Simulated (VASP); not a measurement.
# MnPt3 (Pm-3m) in VASP: a series of runs

The runs below take MnPt3 through single point, with r2SCAN.

Everything below comes from runs of VASP 6.6.1. Logs are shortened: lines on timing, memory, paths and dates and some standing lists are left out, and cuts for length are marked.

## Step 1: The cell of the first run

The structure is cubic, space group Pm-3m (No. 221). The conventional cell has a = 3.867 Å, b = 3.867 Å, c = 3.867 Å, α = 90.00°, β = 90.00°, γ = 90.00°. Mn (site symmetry m-3m) has 12 Pt at 2.73 Å within 3.6 Å. Within 3.6 Å of Pt (site symmetry 4/mmm) lie 4 Mn at 2.73 Å and 8 Pt at 2.73 Å.

## Step 2: Single point, r2SCAN, collinear spin, ferromagnetic start

POSCAR reads:

```
MnPt3
1.0
    3.8672253412      0.0000000000      0.0000000000
    0.0000000000      3.8672253412      0.0000000000
    0.0000000000      0.0000000000      3.8672253412
Mn Pt
1 3
Direct
    0.0000000000      0.0000000000      0.0000000000
    0.0000000000      0.5000000000      0.5000000000
    0.5000000000      0.0000000000      0.5000000000
    0.5000000000      0.5000000000      0.0000000000
```

INCAR.step1 reads:

```
  ALGO = Normal
  EDIFF = 1E-4
  ENCUT = 520
  GGA = PE
  ISMEAR = -1
  ISPIN = 2
  LASPH = True
  LCHARG = False
  LMAXMIX = 4
  LREAL = False
  LWAVE = True
  MAGMOM = 2.8 0 0 0
  NBANDS = 34
  NELM = 150
  PREC = Accurate
  SIGMA = 0.15
```

INCAR.step2 reads:

```
  ALGO = Normal
  EDIFF = 1E-7
  ENCUT = 520
  ISIF = 2
  ISMEAR = -1
  ISPIN = 2
  ISTART = 1
  LASPH = True
  LCHARG = True
  LELF = True
  LMAXMIX = 4
  LMIXTAU = True
  LORBIT = 11
  LREAL = False
  LVHAR = True
  LWAVE = False
  MAGMOM = 2.8 0 0 0
  METAGGA = R2SCAN
  NBANDS = 34
  NELM = 150
  PREC = Accurate
  SIGMA = 0.15
```

KPOINTS reads:

```
k-points
0
Gamma
  6 6 6
```

Potentials or basis: VASP PAW PBE potentials, release 64 (Mn_pv, Pt).

The run is started by

```sh
cat potpaw_PBE.64/Mn_pv/POTCAR potpaw_PBE.64/Pt/POTCAR > POTCAR
cp INCAR.step1 INCAR
mpirun -np 1 vasp_std > vasp.out
cp INCAR.step2 INCAR
mpirun -np 1 vasp_std > vasp.out
```

OUTCAR:

```text
EDIFF = 1E-7
   ENCUT = 520
   ISIF = 2
   ISMEAR = -1
   ISPIN = 2
   ISTART = 1
   LASPH = True
   LORBIT = 11
   LREAL = False
   METAGGA = R2SCAN
   NELM = 150
   PREC = Accurate

 ion  position               nearest neighbor table
   1  0.000  0.000  0.000-   2 2.73   3 2.73   4 2.73   2 2.73   3 2.73   2 2.73   4 2.73   2 2.73
                             3 2.73   4 2.73   3 2.73   4 2.73
   2  0.000  0.500  0.500-   1 2.73   3 2.73   4 2.73   1 2.73   4 2.73   1 2.73   3 2.73   1 2.73
                             3 2.73   4 2.73   4 2.73   3 2.73
   3  0.500  0.000  0.500-   1 2.73   2 2.73   4 2.73   1 2.73   4 2.73   2 2.73   4 2.73   4 2.73
                             1 2.73   2 2.73   1 2.73   2 2.73
   4  0.500  0.500  0.000-   1 2.73   2 2.73   3 2.73   2 2.73   3 2.73   1 2.73   3 2.73   3 2.73
                             1 2.73   2 2.73   2 2.73   1 2.73

  LATTYP: Found a simple cubic cell.
 ALAT       =     3.8672253412

  Lattice vectors:

 A1 = (   3.8672253412,   0.0000000000,   0.0000000000)
 A2 = (   0.0000000000,   3.8672253412,   0.0000000000)
 A3 = (   0.0000000000,   0.0000000000,   3.8672253412)

Analysis of symmetry for initial positions (statically):
=====================================================================
 Subroutine PRICEL returns:
 Original cell was already a primitive cell.

 Routine SETGRP: Setting up the symmetry group for a
 simple cubic supercell.

 Subroutine GETGRP returns: Found 48 space group operations
 (whereof 48 operations were pure point group operations)
 out of a pool of 48 trial point group operations.

The static configuration has the point symmetry O_h .

Analysis of symmetry for dynamics (positions and initial velocities):
=====================================================================
 Subroutine PRICEL returns:
 Original cell was already a primitive cell.

 Routine SETGRP: Setting up the symmetry group for a
 simple cubic supercell.

 Subroutine GETGRP returns: Found 48 space group operations
 (whereof 48 operations were pure point group operations)
 out of a pool of 48 trial point group operations.

The dynamic configuration has the point symmetry O_h .

Analysis of structural, dynamic, and magnetic symmetry:
=====================================================================
 Subroutine PRICEL returns:
 Original cell was already a primitive cell.

 Routine SETGRP: Setting up the symmetry group for a
 simple cubic supercell.

 Subroutine GETGRP returns: Found 48 space group operations
 (whereof 48 operations were pure point group operations)
 out of a pool of 48 trial point group operations.

The overall configuration has the point symmetry O_h .

 Subroutine INISYM returns: Found 48 space group operations
 (whereof 48 operations are pure point group operations),
 and found     1 'primitive' translations

----------------------------------------------------------------------------------------

                                     Primitive cell

  volume of cell :      57.8360

  direct lattice vectors                    reciprocal lattice vectors
     3.867225341  0.000000000  0.000000000     0.258583328  0.000000000  0.000000000
     0.000000000  3.867225341  0.000000000     0.000000000  0.258583328  0.000000000
     0.000000000  0.000000000  3.867225341     0.000000000  0.000000000  0.258583328

  length of vectors
     3.867225341  3.867225341  3.867225341     0.258583328  0.258583328  0.258583328

  position of ions in fractional coordinates (direct lattice)
     0.000000000  0.000000000  0.000000000
     0.000000000  0.500000000  0.500000000
     0.500000000  0.000000000  0.500000000
     0.500000000  0.500000000  0.000000000

  ion indices of the primitive-cell ions
   primitive index   ion index
                 1           1
                 2           2
                 3           3
                 4           4

----------------------------------------------------------------------------------------

 KPOINTS: k-points

Automatic generation of k-mesh.
 Grid dimensions read from file:
 generate k-points for:    6    6    6

 Generating k-lattice:

  Cartesian coordinates                     Fractional coordinates (reciprocal lattice)
     0.043097221  0.000000000  0.000000000     0.166666667  0.000000000  0.000000000
     0.000000000  0.043097221  0.000000000     0.000000000  0.166666667  0.000000000
     0.000000000  0.000000000  0.043097221     0.000000000  0.000000000  0.166666667

  Length of vectors
     0.043097221  0.043097221  0.043097221

  Shift w.r.t. Gamma in fractional coordinates (k-lattice)
     0.000000000  0.000000000  0.000000000

 Subroutine IBZKPT returns following result:
 ===========================================

 Found     20 irreducible k-points:

 Following reciprocal coordinates:
            Coordinates               Weight
  0.000000  0.000000  0.000000      1.000000
  0.166667  0.000000  0.000000      6.000000
  0.333333  0.000000  0.000000      6.000000
  0.500000  0.000000  0.000000      3.000000
  0.166667  0.166667  0.000000     12.000000
  0.333333  0.166667  0.000000     24.000000
[... 12 lines left out ...]
  0.500000  0.500000  0.333333      6.000000
  0.500000  0.500000  0.500000      1.000000
   k-points           NKPTS =     20   k-points in BZ     NKDIM =     20   number of bands    NBANDS=     34
   number of dos      NEDOS =    301   number of ions     NIONS =      4
   total plane-waves  NPLWV =  27000
   dimension x,y,z NGX =    30 NGY =   30 NGZ =   30
   dimension x,y,z NGXF=    60 NGYF=   60 NGZF=   60
   ions per type =               1   3
   NGX,Y,Z   is equivalent  to a cutoff of  12.90, 12.90, 12.90 a.u.
   NGXF,Y,Z  is equivalent  to a cutoff of  25.79, 25.79, 25.79 a.u.
 SYSTEM =  unknown system
   PREC   = accura    normal or accurate (medium, high low for compatibility)
   ISTART =      1    job   : 0-new  1-cont  2-samecut
   ICHARG =      0    charge: 1-file 2-atom 10-const
   ISPIN  =      2    spin polarized calculation?
   LNONCOLLINEAR =      F non collinear calculations
   LSORBIT =      F    spin-orbit coupling
   LASPH  =      T    aspherical Exc in radial PAW
   ENCUT  =  520.0 eV  38.22 Ry    6.18 a.u.   7.19  7.19  7.19*2*pi/ulx,y,z
   NELM   =    150;   NELMIN=  2; NELMDL=  0     # of ELM steps
   EDIFF  = 0.1E-06   stopping-criterion for ELM
   LREAL  =      F    real-space projection
   EDIFFG = 0.1E-05   stopping-criterion for IOM
   NSW    =      0    number of steps for IOM
   IBRION =     -1    ionic relax: 0-MD 1-quasi-New 2-CG
   NFREE  =      0    steps in history (QN), initial steepest desc. (CG)
   ISIF   =      2    stress and relaxation
   ISYM   =      2    0-nonsym 1-usesym 2-fastsym
   POTIM  = 0.5000    time-step for ionic-motion
   TEBEG  =    0.0;   TEEND  =   0.0 temperature during run
   PSTRESS=    0.0 pullay stress
   NELECT =      43.0000    total number of electrons
   NUPDOWN=      -1.0000    fix difference up-down
   EMIN   =  10.00;   EMAX   =-10.00  energy-range for DOS
   EFERMI =   0.00;   METHOD = LEGACY
   ISMEAR =    -1;   SIGMA  =   0.15  broadening in eV -4-tet -1-fermi 0-gaus
   EFERMI_NEDOS =   21; number of points for ismear=-14 and -15
   IALGO  =     38    algorithm
   IMIX   =      4    mixing-type and parameters
     AMIX     =   0.40;   BMIX     =  1.00
     AMIX_MAG =   1.60;   BMIX_MAG =  1.00
  volume/ion in A,a.u.               =      14.46        97.57
  Fermi-wavevector in a.u.,A,eV,Ry     =   1.483081  2.802616 29.926408  2.199529
  Thomas-Fermi vector in A             =   2.596787
   LORBIT       =     11    0 simple, 1 ext, 2 COOP (PROOUT), +10 PAW based schemes
   METAGGA = R2SCAN    functional components
   LHFCALC =     F    Hartree Fock is set to
   AEXX    =    0.0000 exact exchange contribution
   IVDW    =     0    specifies the selected vdW correction
   LEPSILON=     F    determine dielectric tensor
   LRPA    =     F    only Hartree local field effects (RPA)
 spin polarized calculation
  energy-cutoff  :      520.00
  volume of cell :       57.84
 maximum number of plane-waves:      1596
 NGX is ok and might be reduce to    30
   NGX = 15   NGY = 15   NGZ = 15

 number of electron      42.9999972 magnetization       4.4573897

 Free energy of the ion-electron system (eV)
  ---------------------------------------------------
  ext. energy  EPLUGINS =         0.00000000
  ---------------------------------------------------
  free energy    TOTEN  =      -171.42396678 eV

  energy without entropy =     -171.21391653  energy(sigma->0) =     -171.31894165

 E-fermi :  10.7193     XC(G=0): -14.5111

 val. band max:       10.7072361947   @ k =   0.5000   0.5000   0.3333
 cond. band min:      10.7210475894   @ k =   0.5000   0.1667   0.0000
 fundamental gap:      0.0138113947
 Fermi energy:        10.7192594083

 spin component 1

 k-point     1 :       0.0000    0.0000    0.0000
  band No.  band energies     occupation
      1     -41.6025      1.00000
      2     -41.6025      1.00000
      3     -41.6025      1.00000
      4       0.3958      1.00000
      5       3.2227      1.00000
      6       3.7860      1.00000
[... 709 lines left out ...]
     32      26.3870      0.00000
     33      26.5092      0.00000
 Fermi energy:        10.7192594083

 spin component 2

 k-point     1 :       0.0000    0.0000    0.0000
  band No.  band energies     occupation
      1     -36.0045      1.00000
      2     -36.0045      1.00000
      3     -36.0045      1.00000
      4       0.3889      1.00000
      5       3.3427      1.00000
      6       4.2507      1.00000
[... 709 lines left out ...]
     32      26.3232      0.00000
     33      26.4730      0.00000
 [bands above 33 left out]

------------------------ aborting loop because EDIFF is reached ----------------------------------------

  FORCE on cell =-STRESS in cart. coord.  units (eV):
  Direction    XX          YY          ZZ          XY          YZ          ZX
  --------------------------------------------------------------------------------------
  -------------------------------------------------------------------------------------
  Total        3.3708673      3.3708673      3.3708673     -0.0000000      0.0000000     -0.0000000
  in kB       93.3799844     93.3799844     93.3799844     -0.0000000      0.0000000     -0.0000000
  external PRESSURE =      93.3799844 kB  Pullay stress =       0.0000000 kB

 VOLUME and BASIS-vectors are now :
 -----------------------------------------------------------------------------
  energy-cutoff  :      520.00
  volume of cell :       57.84
      direct lattice vectors                 reciprocal lattice vectors
     3.867225341  0.000000000  0.000000000     0.258583328  0.000000000  0.000000000
     0.000000000  3.867225341  0.000000000     0.000000000  0.258583328  0.000000000
     0.000000000  0.000000000  3.867225341     0.000000000  0.000000000  0.258583328

 POSITION                                       TOTAL-FORCE (eV/Angst)
 -----------------------------------------------------------------------------------
      0.00000      0.00000      0.00000         0.000000      0.000000      0.000000
      0.00000      1.93361      1.93361         0.000000      0.000000      0.000000
      1.93361      0.00000      1.93361         0.000000      0.000000      0.000000
      1.93361      1.93361      0.00000         0.000000      0.000000      0.000000
 -----------------------------------------------------------------------------------
    total drift:                                0.000000      0.000000     -0.000000

  FREE ENERGIE OF THE ION-ELECTRON SYSTEM (eV)
  ---------------------------------------------------
  free  energy   TOTEN  =      -171.4239667813 eV

  energy  without entropy=     -171.2139165254  energy(sigma->0) =     -171.31894165

 total charge

# of ion       s       p       d       tot
------------------------------------------
    1        0.313   6.254   4.944  11.511
    2        0.692   0.650   8.086   9.428
    3        0.692   0.650   8.086   9.428
    4        0.692   0.650   8.086   9.428
--------------------------------------------------
tot          2.388   8.204  29.203  39.795

 magnetization (x)

# of ion       s       p       d       tot
------------------------------------------
    1        0.019   0.036   3.941   3.996
    2       -0.022  -0.044   0.186   0.120
    3       -0.022  -0.044   0.186   0.120
    4       -0.022  -0.044   0.186   0.120
--------------------------------------------------
tot         -0.047  -0.097   4.500   4.355
```

It took 3.1 min on 1 thread of AMD EPYC 9R45 (Zen 5), shared host; peak memory 0.2 GiB.

Results:

- Free energy: -171.4240 eV
- Pressure: 9.3 GPa
- Net moment: 4.46 μB per cell
- Site moments: Mn +4.00; Pt +0.12 μB
- Valence electrons inside the program's atomic spheres: Mn 11.51; Pt 9.43

Caveat: the cell stands under pressure; the PAW data sets were made with another functional, which shifts forces and pressure a little; spin-orbit coupling is left out, which moves the levels of the heavy elements.

## Step 3: Single point, r2SCAN, collinear spin, ferromagnetic start

This run uses another cell than the first one, of 14.83 Å³/atom.

POSCAR reads:

```
MnPt3
1.0
    3.9000000000      0.0000000000      0.0000000000
    0.0000000000      3.9000000000      0.0000000000
    0.0000000000      0.0000000000      3.9000000000
Mn Pt
1 3
Direct
    0.0000000000      0.0000000000      0.0000000000
    0.0000000000      0.5000000000      0.5000000000
    0.5000000000      0.0000000000      0.5000000000
    0.5000000000      0.5000000000      0.0000000000
```

INCAR.step1 reads:

```
SYSTEM = MnPt3
  ALGO = Normal
  EDIFF = 1E-4
  ENCUT = 520
  GGA = PE
  ISMEAR = -1
  ISPIN = 2
  LASPH = .True.
  LCHARG = .False.
  LMAXMIX = 4
  LREAL = .False.
  LWAVE = .True.
  MAGMOM = 2.8 0 0 0
  NBANDS = 34
  NELM = 150
  PREC = Accurate
  SIGMA = 0.15
```

INCAR.step2 reads:

```
SYSTEM = MnPt3
  ALGO = Normal
  EDIFF = 1E-6
  ENCUT = 520
  ISIF = 2
  ISMEAR = -1
  ISPIN = 2
  ISTART = 1
  LASPH = .True.
  LCHARG = .True.
  LELF = .True.
  LMAXMIX = 4
  LMIXTAU = .True.
  LORBIT = 11
  LREAL = .False.
  LVHAR = .True.
  LWAVE = .False.
  MAGMOM = 2.8 0 0 0
  METAGGA = R2SCAN
  NBANDS = 34
  NELM = 150
  PREC = Accurate
  SIGMA = 0.15
```

KPOINTS reads:

```
k-points
0
Gamma
  6 6 6
  0 0 0
```

Potentials or basis: VASP PAW PBE potentials, release 64 (Mn_pv, Pt).

The run is started by

```sh
cat potpaw_PBE.64/Mn_pv/POTCAR potpaw_PBE.64/Pt/POTCAR > POTCAR
cp INCAR.step1 INCAR
mpirun -np 1 vasp_std > vasp.out
cp INCAR.step2 INCAR
mpirun -np 1 vasp_std > vasp.out
```

OUTCAR:

```text
SYSTEM = MnPt3
   EDIFF = 1E-6
   ENCUT = 520
   ISIF = 2
   ISMEAR = -1
   ISPIN = 2
   ISTART = 1
   LASPH = .True.
   LORBIT = 11
   LREAL = .False.
   METAGGA = R2SCAN
   NELM = 150
   PREC = Accurate

 ion  position               nearest neighbor table
   1  0.000  0.000  0.000-   2 2.76   3 2.76   4 2.76   2 2.76   3 2.76   2 2.76   4 2.76   2 2.76
                             3 2.76   4 2.76   3 2.76   4 2.76
   2  0.000  0.500  0.500-   1 2.76   3 2.76   4 2.76   1 2.76   4 2.76   1 2.76   3 2.76   1 2.76
                             3 2.76   4 2.76   4 2.76   3 2.76
[... 1670 lines left out ...]
     0.000000000  3.900000000  0.000000000     0.000000000  0.256410256  0.000000000
     0.000000000  0.000000000  3.900000000     0.000000000  0.000000000  0.256410256

 POSITION                                       TOTAL-FORCE (eV/Angst)
 -----------------------------------------------------------------------------------
      0.00000      0.00000      0.00000         0.000000      0.000000      0.000000
      0.00000      1.95000      1.95000         0.000000      0.000000      0.000000
      1.95000      0.00000      1.95000         0.000000      0.000000      0.000000
      1.95000      1.95000      0.00000         0.000000      0.000000      0.000000
 -----------------------------------------------------------------------------------
    total drift:                                0.000000      0.000000     -0.000000

  FREE ENERGIE OF THE ION-ELECTRON SYSTEM (eV)
  ---------------------------------------------------
  free  energy   TOTEN  =      -171.4794761119 eV

  energy  without entropy=     -171.2628975796  energy(sigma->0) =     -171.37118685

 total charge

# of ion       s       p       d       tot
------------------------------------------
    1        0.305   6.241   4.927  11.473
    2        0.679   0.618   8.069   9.365
    3        0.679   0.618   8.069   9.365
    4        0.679   0.618   8.069   9.365
--------------------------------------------------
tot          2.341   8.094  29.133  39.568

 magnetization (x)

# of ion       s       p       d       tot
------------------------------------------
    1        0.020   0.035   3.979   4.034
    2       -0.022  -0.043   0.183   0.118
    3       -0.022  -0.043   0.183   0.118
    4       -0.022  -0.043   0.183   0.118
--------------------------------------------------
tot         -0.047  -0.094   4.528   4.387
```

It took 2.7 min on 1 thread of AMD EPYC 9R45 (Zen 5), shared host; peak memory 0.2 GiB.

What came out:

```yaml
Free_energy: -171.4795 eV
Pressure: 2.7 GPa
Net_moment: 4.49 μB per cell
Site_moments: Mn +4.03; Pt +0.12 μB
Valence_electrons_inside_the_program's_atomic_spheres: Mn 11.47; Pt 9.37
```

Caveat: the PAW data sets were made with another functional, which shifts forces and pressure a little; spin-orbit coupling is left out, which moves the levels of the heavy elements.
